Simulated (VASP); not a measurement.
# ZnSiAsN with vdW-DF-cx: from relaxation to properties, part 2 of 2

Wanted: the relaxed cell of ZnSiAsN and its properties. The cell is invented: it takes the structure of a Materials Project entry for ZnSiAs2 (space group 160 there), with some of its atoms replaced by other elements, volume scaled by an estimate. It may not be a known or stable phase. The atoms of the start are displaced at random from the sites of a R3m cell.

VASP 6.6.1; vdW-DF-cx; plane waves and PAW (As, Zn, Si, N); invented cell.

So far, gap on the k-mesh (eV): step 3 (full relaxation (vdW-DF-cx)) 0.647; step 4 (density, ELF and potential (vdW-DF-cx)) 0.647.

### 6. Total and projected DOS (vdW-DF-cx) (continued)

The density of states has structure finer than the step of the table below, so its rows give means over 0.25 eV, whole bins alone (the curve runs from -4.76 to 8.04 eV). Peaks (eV: height): total -4.310: 3.01, -3.445: 3.63, -1.624: 4.23, 3.424: 2.69, 4.488: 3.06, 5.479: 3.11, 7.751: 3.65; Zn d -4.310: 0.331, -3.445: 0.351, -1.624: 0.276, 7.751: 0.0966.

States under -4.8 eV and over 8.0 eV are left out, among them most of the Zn d (centred near -6.4 eV) states. Table of density of states by energy, zero at the valence-band top; means over each step; values in states/eV/cell:

```tsv
energy (eV)	total	Zn d
-4.50	1.06	0.141
-4.25	2.67	0.302
-4.00	1.96	0.236
-3.75	2.38	0.243
-3.50	3.16	0.301
-3.25	2.77	0.237
-3.00	2.27	0.179
-2.75	1.92	0.144
-2.50	1.69	0.125
-2.25	1.60	0.119
-2.00	2.24	0.151
-1.75	3.84	0.241
-1.50	3.07	0.188
-1.25	1.53	0.0893
-1.00	0.909	0.0517
-0.75	0.642	0.0321
-0.50	0.492	0.0214
-0.25	0.311	0.0120
0.00	0.0278	0.00115
0.25	0	0
0.50	0	0
0.75	0.00332	7.2e-5
1.00	0.0264	7.1e-4
1.25	0.115	0.00338
1.50	0.423	0.0117
1.75	0.844	0.0197
2.00	1.31	0.0268
2.25	1.92	0.0360
2.50	2.19	0.0374
2.75	2.11	0.0333
3.00	1.78	0.0284
3.25	2.03	0.0313
3.50	2.49	0.0390
3.75	1.30	0.0224
4.00	0.690	0.0102
4.25	1.65	0.0169
4.50	2.57	0.0311
4.75	2.32	0.0331
5.00	1.82	0.0287
5.25	2.21	0.0358
5.50	2.75	0.0499
5.75	1.44	0.0246
6.00	1.61	0.0243
6.25	2.00	0.0318
6.50	1.97	0.0353
6.75	2.13	0.0423
7.00	2.01	0.0412
7.25	1.49	0.0316
7.50	1.98	0.0462
7.75	2.85	0.0746
```

The gap on this mesh is 0.65 eV.

### 7. Independent-particle dielectric function (vdW-DF-cx)

LOPTICS sums transitions from filled to empty bands. NBANDS is raised for it.

Contents of INCAR:

```
SYSTEM = ZnSiAsN
PREC = Accurate
ENCUT = 520
EDIFF = 1E-06
NELM = 100
ISMEAR = 0
SIGMA = 0.05
LREAL = .FALSE.
ALGO = Normal
GGA = CX
AGGAC = 0
LUSE_VDW = .TRUE.
LASPH = .TRUE.
NBANDS = 45
LORBIT = 11
LWAVE = .FALSE.
LCHARG = .FALSE.
KPAR = 2
LOPTICS = .TRUE.
NEDOS = 1500
CSHIFT = 0.1
```

Contents of POSCAR:

```
ZnSiAsN
1.0
    3.0669117700     -1.7709199100      0.0000000000
    3.0669117700      1.7709199100      0.0000000000
   -2.0522288400      0.0000000000      5.8891471700
As Zn Si N
1 1 1 1
Direct
    0.5006410850      0.5006410850      0.4999163890
    0.6427603320      0.6427603320      0.9304868180
    0.1024551410      0.1024551410      0.3061597380
    0.0047254170      0.0047254170      0.0155540540
```

Contents of KPOINTS:

```
Automatic mesh
0
Gamma
10 10 5
0 0 0
```

PAW data sets: As, Zn, Si and N (PBE family, release 64).

Launch:

```bash
$ mpirun -np 2 vasp_std
```

Elapsed: 4.6 min, on 2 MPI ranks of AMD EPYC 7R43, shared host; peak memory 1.6 GiB.

With so small a gap the low-energy part of the spectrum hangs on the few k-points near the gap and is not converged. These are independent-particle spectra without excitons or local fields. Their onset and peaks carry the functional's gap error, and fine structure and low peaks depend on the mesh and on CSHIFT.

Numbers from this step:

```
bands                          : 45
irreducible k-points           : 141
Fermi energy                   : 4.693 eV
pressure                       : -0.01597 GPa
gap on the k-mesh              : 0.6492 eV
least direct gap on the k-mesh : 0.6492 eV
```

The imaginary dielectric function has structure finer than the step of the table below, so its rows give means over 0.5 eV, whole bins alone (the curve runs from 0 to 25.0 eV). Peaks (eV: height): xx 3.09: 14.4, 4.57: 18.7; yy 3.17: 13.4, 4.57: 19.1; zz 4.98: 19.8.

Imaginary dielectric function against photon energy; means over each step:

```tsv
photon energy (eV)	xx	yy	zz
0.5	0.825	0.825	0.0404
1.0	0.468	0.500	0.0923
1.5	1.01	0.977	0.191
2.0	0.967	0.930	0.892
2.5	3.71	3.85	2.08
3.0	11.6	11.4	3.85
3.5	12.5	12.4	6.98
4.0	11.5	11.8	10.7
4.5	17.1	17.0	13.4
5.0	13.2	13.3	18.2
5.5	8.44	8.48	12.9
6.0	8.46	8.39	10.2
6.5	6.85	6.96	9.25
7.0	6.13	5.93	8.08
7.5	5.16	5.41	6.07
8.0	5.01	4.90	5.78
8.5	4.23	4.20	5.82
9.0	3.90	3.97	4.98
9.5	3.12	3.08	3.35
10.0	2.64	2.63	2.14
10.5	2.41	2.43	1.63
11.0	2.15	2.14	1.38
11.5	1.75	1.78	1.24
12.0	1.59	1.55	1.08
12.5	1.24	1.24	0.897
13.0	1.08	1.11	0.884
13.5	0.963	0.946	0.727
14.0	0.833	0.821	0.682
14.5	0.683	0.691	0.587
15.0	0.584	0.586	0.535
15.5	0.524	0.526	0.478
16.0	0.472	0.475	0.430
16.5	0.451	0.445	0.442
17.0	0.436	0.429	0.454
17.5	0.377	0.384	0.430
18.0	0.329	0.328	0.368
18.5	0.289	0.288	0.314
19.0	0.286	0.277	0.319
19.5	0.275	0.280	0.290
20.0	0.262	0.262	0.270
20.5	0.225	0.226	0.240
21.0	0.230	0.225	0.265
21.5	0.232	0.236	0.234
22.0	0.226	0.223	0.211
22.5	0.241	0.239	0.234
23.0	0.225	0.227	0.251
23.5	0.225	0.230	0.276
24.0	0.222	0.218	0.241
24.5	0.211	0.212	0.225
```

Table of real dielectric function by photon energy:

```tsv
photon energy (eV)	xx	yy	zz
0	10.8	10.8	9.06
1	10.6	10.6	9.48
2	12.9	13.0	11.6
3	16.0	15.4	13.0
4	8.95	8.66	12.8
5	-0.943	-0.984	4.42
6	-0.956	-0.842	-0.531
7	-1.46	-1.52	-3.66
8	-1.44	-1.50	-1.93
9	-2.12	-2.05	-3.62
10	-1.57	-1.48	-3.18
11	-1.68	-1.61	-1.93
12	-1.39	-1.37	-1.41
13	-1.05	-1.04	-1.08
14	-0.854	-0.842	-0.718
15	-0.558	-0.555	-0.481
16	-0.339	-0.340	-0.248
17	-0.182	-0.172	-0.0745
18	-0.0337	-0.0337	-0.0242
19	0.0946	0.0902	0.0875
20	0.166	0.168	0.177
21	0.306	0.302	0.308
22	0.362	0.360	0.348
23	0.400	0.406	0.415
24	0.434	0.438	0.421
```

The mean of ε2 over directions passes 5 % of its top at 0.60 eV, against a least direct gap of 0.65 eV on this mesh; what lies under the gap is the tail of the broadening by CSHIFT.

### 8. Self-consistent run (vdW-DF-cx) with a changed input

A single point gives energy, forces and stress at these settings. Some settings are moved from the usual, to see what they do.

Contents of INCAR:

```
SYSTEM = ZnSiAsN
PREC = Accurate
ENCUT = 800
EDIFF = 1E-06
NELM = 100
ISMEAR = 0
SIGMA = 0.05
LREAL = .FALSE.
ALGO = Normal
GGA = CX
AGGAC = 0
LUSE_VDW = .TRUE.
LASPH = .TRUE.
NBANDS = 19
LORBIT = 11
LWAVE = .FALSE.
LCHARG = .FALSE.
KPAR = 2
ISIF = 2
```

POSCAR is that of step 7.

Contents of KPOINTS:

```
Automatic mesh
0
Gamma
7 7 4
0 0 0
```

Launch:

```bash
$ mpirun -np 2 vasp_std
```

It took 3.2 min on 2 MPI ranks; peak memory 1.5 GiB.

This step gave:

```
bands                          : 19
irreducible k-points           : 60
Fermi energy                   : 4.743 eV
pressure                       : -0.01566 GPa
gap on the k-mesh              : 0.6476 eV
least direct gap on the k-mesh : 0.6476 eV
```

Against the sound run “Density, ELF and potential (vdW-DF-cx)”, the energy at zero smearing moves by -1.7 meV an atom, the pressure by -0.01 GPa and the gap by +0.00 eV.

### 9. Summary of results

```
relaxed volume                                                           : 15.99 Å³/atom
relaxed conventional cell a, b, c                                        : 3.541, 3.541, 17.667 Å; angles 90.0, 90.0, 120.0°
space group after relaxing, within 0.02 Å (lengths above averaged to it) : R3m (No. 160)
band gap                                                                 : 0.647 eV, direct
gap among the points of the DOS mesh alone, an upper bound               : 0.649 eV
strongest peak of ε2, mean over directions                               : 4.60 eV
```

What this shows: With vdW-DF-cx, ZnSiAsN relaxes to 15.99 Å³/atom in space group R3m and has a direct gap of 0.647 eV. Band structure (vdW-DF-cx): The path shows a direct gap of 0.65 eV (valence top at Γ, conduction bottom at Γ). Semilocal functionals usually underestimate gaps. Spin-orbit coupling is left out; it would split some degenerate bands. No search among competing phases was made. All values are for a static lattice at zero temperature.

[Lines on the potential files, build, host, timing and source positions are cut from VASP's logs without a mark.]

[Logs are printed without paths, hosts, clocks, repeated set-up lines and the standing remarks that a program may print on its own settings, such as how far it seeks lower states.]

[Hosts, paths, dates, database ids (printed as entryN), source tags and the programs' standing remarks are cut or masked in the printed files.]

[A measured line is paired with the nearest computed mode of its activity, which favours agreement.]

[In band tables of VASP the shares of atoms and orbitals are scaled to a sum of 1 inside the atoms' spheres.]
